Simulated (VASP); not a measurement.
Wanted: the native input for a VASP 6.6.1 run.

* Task: single point
* Functional: PBEsol
* Potentials or basis: VASP PAW PBE potentials, release 64 (V_sv, Br, O)
* Cutoff: 520 eV
* k mesh: 6 × 5 × 3
* Occupations: gaussian, width 0.05 eV
* Spin: collinear spin, antiferromagnetic start
* Starting moments: [1.65, -1.64, -0.01, 0.01, -0.01, -0.01] μB
* Hubbard terms: V d U = 4.0 eV, J = 0.5 eV
* Dipole correction: no
* LDAUTYPE: 1
* Hund's J: 0.5
* Further INCAR settings: ALGO = Normal; EDIFF = 1e-07; NBANDS = 39

The structure of VBrO lies in POSCAR:

```
VBrO
1.0
    3.3800001300      0.0000000000      0.0000000000
    0.0000000000      3.7750001500      0.0000000000
    0.0000000000      0.0000000000      8.4250003300
V Br O
2 2 2
Direct
    0.5000000000      0.5000000000      0.1040000000
    0.0000000000      0.0000000000      0.8960000000
    0.0000000000      0.5000000000      0.3280000000
    0.5000000000      0.0000000000      0.6720000000
    0.0000000000      0.5000000000      0.9630000000
    0.5000000000      0.0000000000      0.0370000000
```

One way to write it, as run:

INCAR

```
SYSTEM = VBrO
  ALGO = Normal
  EDIFF = 1E-7
  ENCUT = 520
  GGA = PS
  ISIF = 2
  ISMEAR = 0
  ISPIN = 2
  LASPH = .TRUE.
  LCHARG = .FALSE.
  LDAU = .TRUE.
  LDAUJ = 0.5 0 0
  LDAUL = 2 -1 -1
  LDAUPRINT = 1
  LDAUTYPE = 1
  LDAUU = 4 0 0
  LMAXMIX = 4
  LORBIT = 11
  LREAL = .FALSE.
  LWAVE = .FALSE.
  MAGMOM = 1.65 -1.64 -0.01 0.01 -0.01 -0.01
  NBANDS = 39
  NELM = 150
  PREC = Accurate
  SIGMA = 0.05
```

KPOINTS

```
k-points
0
G
  6 5 3
  0 0 0
```

Potentials or basis: VASP PAW PBE potentials, release 64 (V_sv, Br, O).

The run is started by

```bash
$ cat potpaw_PBE.64/V_sv/POTCAR potpaw_PBE.64/Br/POTCAR potpaw_PBE.64/O/POTCAR > POTCAR
$ mpirun -np 1 vasp_std > vasp.out
```

Results of the run:

```
Pressure                                              : 3.5 GPa
Largest force                                         : 0.633 eV/Å
Band gap on the k mesh                                : 1.68 eV (least direct gap 1.87 eV)
Net moment                                            : 0.00 μB per cell
Site moments                                          : V +1.85, -1.85; Br -0.01, +0.01; O +0.01, -0.01 μB
Valence electrons inside the program's atomic spheres : V 11.34; Br 4.89; O 5.08
```

Caveat: the cell stands under pressure; the PAW data sets were made with another functional, which shifts forces and pressure a little; this functional lacks dispersion, which binds layers or chains, so the pressure and a relaxed spacing across them are unreliable.

It took 6.2 min on 1 thread of Intel Xeon 8259CL, on a shared host, peak memory 0.35 GiB.
